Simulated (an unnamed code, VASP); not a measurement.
# Sb2Se3 (Antimonselite) in two plane-wave programs

Aim: how closely do two programs agree when they are given the same cell, functional and k mesh? The cell is taken from a series of runs on this material, whose earlier steps may have relaxed, scaled, displaced or heated it; both programs get it as it stands.

Program: the unnamed code. Level of theory: plane waves, with VASP 6.6.1 beside it; PBEsol. Results are calculated unless marked as measured.

In doubt: the program warns that the response may not be converged on this k-mesh, which bears on dielectric and field responses.

### Step 1. The structure

The structure is orthorhombic, space group Pnma (No. 62). The conventional cell has a = 11.770 Å, b = 3.962 Å, c = 11.620 Å, α = 90.00°, β = 90.00°, γ = 90.00°. Sb has 5 Se at 2.58 to 2.98 Å nearest. Sb has 6 Se at 2.66 to 3.26 Å nearest. Nearest to Se lie 3 Sb at 2.66 to 2.78 Å. Nearest to Se lie 3 Sb at 2.66 to 3.26 Å. Nearest to Se lie 5 Sb at 2.58 to 3.22 Å. Farther neighbours and most contacts between anions are not listed.

### Step 2. The unnamed code: dielectric response, PBEsol

The unnamed code runs on its PAW soft_1 files.

The response to a field tests empty states and converges slowly with the mesh.

File input.yaml:

```yaml
crystal:
  lattice:
    - [11.77, 0.0, 0.0]
    - [0.0, 3.962, 0.0]
    - [0.0, 0.0, 11.62]
  atoms:
    - { symbol: Sb, position: [0.6478, 0.75, 0.4603] }
    - { symbol: Sb, position: [0.3522, 0.25, 0.5397] }
    - { symbol: Sb, position: [0.8522, 0.25, 0.9603] }
    - { symbol: Sb, position: [0.1478, 0.75, 0.0397] }
    - { symbol: Sb, position: [0.5305, 0.25, 0.172] }
    - { symbol: Sb, position: [0.4695, 0.75, 0.828] }
    - { symbol: Sb, position: [0.9695, 0.75, 0.672] }
    - { symbol: Sb, position: [0.0305, 0.25, 0.328] }
    - { symbol: Se, position: [0.7132, 0.25, 0.3065] }
    - { symbol: Se, position: [0.2868, 0.75, 0.6935] }
    - { symbol: Se, position: [0.7868, 0.75, 0.8065] }
    - { symbol: Se, position: [0.2132, 0.25, 0.1935] }
    - { symbol: Se, position: [0.6302, 0.75, 0.0566] }
    - { symbol: Se, position: [0.3698, 0.25, 0.9434] }
    - { symbol: Se, position: [0.8698, 0.25, 0.5566] }
    - { symbol: Se, position: [0.1302, 0.75, 0.4434] }
    - { symbol: Se, position: [0.5534, 0.25, 0.6268] }
    - { symbol: Se, position: [0.4466, 0.75, 0.3732] }
    - { symbol: Se, position: [0.9466, 0.75, 0.1268] }
    - { symbol: Se, position: [0.0534, 0.25, 0.8732] }
kpoints:
  mp_grid: { grid: [1, 3, 1] }
scf:
  occupations: { method: fixed }
hamiltonian:
  xc: pbesol
  pseudopotentials: { kind: paw, paw: { folder: soft_1 }, xc_functional: pbe }
dielectric:
  field_mesh: kpoints
```

Command:

```sh
dft run input.yaml --threads 8 --pin off --max-ram 24576MiB --backend cpu --events-out ev --progress --plain --runs-dir out
```

Numbers of over 12 decimals in the logs are rounded to 6 here.

The log of the run:

```text
Engine: dft, aarch64-unknown-linux-gnu
Pseudopotentials: kind: paw
Pseudopotential: Sb, paw, valence charge 15, recommended cutoff 420 eV (normal), soft_1/Sb.paw
Pseudopotential: Se, paw, valence charge 16, recommended cutoff 420 eV (normal), soft_1/Se.paw
Functional definition: PBEsol
  exchange = pbesol_x
  correlation = pbesol_c
Crystal: 20 atoms, lattice volume = 541.872 Å³
Basis set: ecut = 420 eV, 10641 PW (Γ), exchange–correlation on 160×60×160 points (8 copies of the dense FFT grid, shifted against one another)
Bands: 188, of which v1, the nominal top of the filled ones, is band 156 counted from 1 (155 counted from 0)
Symmetry: 8 space group operations
k-points: 2 of 3 (irreducible under 1 space group operation, time reversal used)
Non-local potential: Sb, projectors of the file, l = 0: 2, l = 1: 2, l = 2: 2, l = 3: 1
Non-local potential: Se, projectors of the file, l = 0: 2, l = 1: 2, l = 2: 3, l = 3: 1
PAW form: soft (Blöchl's): semilocal exchange-correlation on the pseudo side does not see the compensation charge
PAW frozen core: Sb, regenerated for the run's functional, and the local potential with it (the file was generated under x = pbe(κ = 0.804, μ = 0.219515), c = pbe(β = 0.066725))
PAW frozen core: Se, regenerated for the run's functional, and the local potential with it (the file was generated under x = pbe(κ = 0.804, μ = 0.219515), c = pbe(β = 0.066725))
PAW one-centre angular grid: Sb, 590 points (default); XC on 64 Gauss nodes
PAW one-centre angular grid: Se, 590 points (default); XC on 64 Gauss nodes
Initial density: superposition of atomic densities (chi_scale 0.1, normalization cell, long waves kept (reshape's long-wave potential 0.03 eV rms))
Initial wavefunctions: pseudopotential atomic-orbital guess
Functional: x = pbesol(κ = 0.804, μ = 0.123457), c = pbesol(β = 0.046)
SCF iter   1: F=—  HF=-116362.001584 eV  |F-HF|=—  |Δ(HF+E_count)|=         —  Δρ=2.60e-2  dr2=4.11e0  ethr=3.10e-3  ⟨swp⟩=4.0  Hψ=1195  notcnv=0  defer=56
preconditioner: auto → Resta (q_TF=auto, 2.488 Å⁻¹)  ε∞=4.3  [insulator: Δε(μ)=1.080 eV  Ē_g=9.299 eV  n_scr=142 (ndim 8)  ℏωp=16.9 eV  f_vac=0.031  ε∞_Penn≈4.3]
SCF iter   2: F=—  HF=-116361.038509 eV  |F-HF|=—  |Δ(HF+E_count)|=   9.63e-1  Δρ=1.37e-2  dr2=7.57e-1  ethr=1.32e-3  ⟨swp⟩=3.0  Hψ=539  notcnv=0  defer=58
SCF iter   3: F=—  HF=-116360.881297 eV  |F-HF|=—  |Δ(HF+E_count)|=   1.57e-1  Δρ=4.30e-3  dr2=9.22e-2  ethr=2.43e-4  ⟨swp⟩=3.0  Hψ=612  notcnv=0  defer=60
SCF iter   4: F=—  HF=-116360.869048 eV  |F-HF|=—  |Δ(HF+E_count)|=   1.22e-2  Δρ=9.42e-4  dr2=8.54e-3  ethr=2.95e-5  ⟨swp⟩=2.5  Hψ=637  notcnv=0  defer=60
SCF iter   5: F=—  HF=-116360.869343 eV  |F-HF|=—  |Δ(HF+E_count)|=   2.95e-4  Δρ=4.28e-4  dr2=1.41e-3  ethr=2.74e-6  ⟨swp⟩=2.0  Hψ=636  notcnv=0  defer=60
SCF iter   6: F=—  HF=-116360.870249 eV  |F-HF|=—  |Δ(HF+E_count)|=   9.06e-4  Δρ=1.61e-4  dr2=3.10e-4  ethr=4.52e-7  ⟨swp⟩=2.0  Hψ=595  notcnv=0  defer=59
SCF iter   7: F=—  HF=-116360.870415 eV  |F-HF|=—  |Δ(HF+E_count)|=   1.66e-4  Δρ=6.04e-5  dr2=4.32e-5  ethr=9.93e-8  ⟨swp⟩=2.0  Hψ=592  notcnv=0  defer=56
SCF iter   8: F=—  HF=-116360.870454 eV  |F-HF|=—  |Δ(HF+E_count)|=   3.84e-5  Δρ=2.68e-5  dr2=4.89e-6  ethr=1.38e-8  ⟨swp⟩=2.0  Hψ=632  notcnv=0  defer=56
SCF iter   9: F=—  HF=-116360.870271 eV  |F-HF|=—  |Δ(HF+E_count)|=   1.83e-4  Δρ=6.73e-6  dr2=5.55e-7  ethr=1.57e-9  ⟨swp⟩=2.0  Hψ=688  notcnv=0  defer=56
SCF iter  10: F=—  HF=-116360.870271 eV  |F-HF|=—  |Δ(HF+E_count)|=   2.23e-7  Δρ=3.18e-6  dr2=8.83e-8  ethr=1.78e-10  ⟨swp⟩=2.0  Hψ=632  notcnv=0  defer=56
SCF iter  11: F=—  HF=-116360.870271 eV  |F-HF|=—  |Δ(HF+E_count)|=   3.91e-8  Δρ=1.27e-6  dr2=1.21e-8  ethr=2.83e-11  ⟨swp⟩=2.0  Hψ=632  notcnv=0  defer=56
SCF iter  12: F=—  HF=-116360.870271 eV  |F-HF|=—  |Δ(HF+E_count)|=   7.45e-9  Δρ=3.66e-7  dr2=1.19e-9  ethr=3.88e-12  ⟨swp⟩=2.0  Hψ=624  notcnv=0  defer=56
SCF iter  13: F=—  HF=-116360.870271 eV  |F-HF|=—  |Δ(HF+E_count)|=  4.95e-10  Δρ=1.45e-7  dr2=1.75e-10  ethr=1.00e-12  ⟨swp⟩=2.0  Hψ=624  notcnv=0  defer=56
SCF iter  14: F=-116360.870271 eV  HF=-116360.870271 eV  |F-HF|=5.82e-11  |Δ(HF+E_count)|=  8.73e-11  Δρ=5.84e-8  dr2=2.73e-11  ethr=1.00e-12  ⟨swp⟩=11.5  Hψ=1869  notcnv=0
SCF 1 converged in 14 iterations: F = -116360.870271 eV  dr2 = 2.73e-11
  greatest PAW one-centre occupation: 1.000 electrons in one spin orbital (limit 2), on the Se atom at site 19 (counted from 0), in its partial waves of l = 2
NSCF: frozen V_eff on 2 k-points
NSCF: frozen V_eff on 2 k-points
[...]
DFPT response loops at Γ: preconditioner auto → Resta (q_TF=auto, 2.488 Å⁻¹)  ε∞=7.2 (no band partly filled); β = 1.00, the filter's whole step (`scf.mixing.beta` (0.50) is not read by the response loops at its default; to damp them type it under 1.00, their step now; it binds the ground state too); Broyden in place of MSR1
WARN: field response: the 1×3×1 k-mesh looks too coarse for the field response at k = (0.0000, 0.0000, 0.0000), direct gap 1.149 eV: take ε∞, Z* and everything formed from them as unconverged in the mesh. The response there varies over an interband length of 2.83 Å as this mesh's differences read it, which a coarse mesh reads short; the mesh's real-space period, 11.6 Å, is under 14 times that, 39.6 Å: field_mesh: auto, beside no phonons.dynamical_quadrupoles, solves it inside a basis that this mesh spans and, under method: fd, where it gets none, on a denser mesh; else type a denser kpoints.mp_grid, or along an axis of vacuum a longer cell, and compare
SCF converged after 14 iterations
Free energy (F): -116360.870271 eV
Harris-Foulkes:  -116360.870271 eV  (|F-HF|=5.82e-11)
Internal energy: -116360.870271 eV  (E = F + TS)
E sigma→0 (E₀):  -116360.870271 eV
Fermi energy:    8.065150 eV
--- Per-component energies (eV) ---
  E_band       = -6059.100888
  E_kinetic    = 2624.528212
  E_local      = -45656.633764  (includes V_loc(G=0)·N_el)
  E_nonlocal   = -1110.800794
  E_hartree    = 22496.794713
  E_xc         = -1804.974926
  E_vxc        = -1814.621510  (∫ρ·V_xc dr)
  E_paw        = -60757.095340  (= ΣΔE_a)
  E_vpaw       = -5095.158924  (= ΣTr[D̂ρ^β])
  E_aug_tail   = -0.003433  (compensation charges beyond the density's cutoff)
  E_ewald      = -32167.441200
  E_core_change = 14.756262  (= ΣΔE_core)
  E_smearing   = -0.000000  (= −TS)
  E_closure    = -0.000000  (closes the sum)
  Σ components = -116360.870271   (vs F -116360.870271, Δ=0.00e0)
--- Band table (eV) ---
  k-point 0: bands = [... 152 lower, 7.8373, 7.9791, 8.0147, 8.0651, 9.2145, 9.3158, 9.4551, 9.5772, ... 28 higher]
  k-point 1: bands = [... 152 lower, 7.5932, 7.6803, 7.6981, 7.8021, 9.5444, 9.9283, 10.0478, 10.1920, ... 28 higher]
--- Dielectric response (ions clamped): 3 representative field directions + reference, on 2 of 3 k-points (Σ response iterations 41) ---
  k mesh reduced under 1 symmetry operation, with k and −k counted as one. Each operation leaves every solved perturbation unchanged. A smaller set is not considered because the run solves the response to a homogeneous field
  ε∞ (high-frequency dielectric tensor):
       10.266689     0.000000     0.000000
        0.000000    17.753055     0.000000
        0.000000     0.000000    17.314794
  Born effective charges Z* (e; rows j = field, columns β = displacement):
    site 0:
         2.62420   -0.00000   -0.15232
         0.00000    7.53016    0.00000
        -0.45236    0.00000    4.20847
    site 1:
         2.62420   -0.00000   -0.15232
         0.00000    7.53016    0.00000
        -0.45236    0.00000    4.20847
    site 2:
         2.62420   -0.00000    0.15232
         0.00000    7.53016    0.00000
         0.45236    0.00000    4.20847
    site 3:
         2.62420   -0.00000    0.15232
         0.00000    7.53016    0.00000
         0.45236    0.00000    4.20847
    site 4:
         1.72938   -0.00000    0.20907
         0.00000    5.53307    0.00000
         1.71409    0.00000    6.79666
    site 5:
         1.72938   -0.00000    0.20907
         0.00000    5.53307    0.00000
         1.71409    0.00000    6.79666
    site 6:
         1.72938   -0.00000   -0.20907
         0.00000    5.53307    0.00000
        -1.71409    0.00000    6.79666
    site 7:
[...]
site 8:
[...]
site 9:
[...]
site 10:
[...]
site 11:
[...]
site 12:
[...]
site 13:
[...]
site 14:
[...]
site 15:
[...]
site 16:
[...]
site 17:
[...]
0.00000   -4.37695    0.00000
         0.86609    0.00000   -4.26957
    site 18:
        -2.08022   -0.00000   -0.79399
         0.00000   -4.37695    0.00000
        -0.86609    0.00000   -4.26957
    site 19:
        -2.08022   -0.00000   -0.79399
         0.00000   -4.37695    0.00000
        -0.86609    0.00000   -4.26957
  Z* charge neutrality: 2.295e-5 e pre-enforcement
  k-mesh period / interband length: 11.6 Å / 2.83 Å = 4.11 at k = (0.0000, 0.0000, 0.0000), direct gap 1.149 eV — UNDER 14: by this measure the k-mesh is too coarse for the response; an axis of the mesh has one division: compare the results on two meshes, or along an axis of vacuum in a longer cell
```

Wall time 2.6 min (8 threads of Arm Neoverse N1, shared host); peak memory 2 GiB.

In the SCF lines HF is the Harris–Foulkes energy and dr2 the Hartree energy of the density residual, in eV; the loop may stop once dr2 is under the threshold and the program's other checks hold. Hψ counts applications of the Hamiltonian.

(Part 1 of 3 ends here.)

[Lines on the potential files, build, host, timing and source positions are cut from VASP's logs without a mark.]

[Logs are printed without paths, hosts, clocks, repeated set-up lines and the standing remarks that a program may print on its own settings, such as how far it seeks lower states.]

[Hosts, paths, dates, database ids (printed as entryN), source tags and the programs' standing remarks are cut or masked in the printed files.]

[VASP runs that did not converge can be left out without a line of their own.]
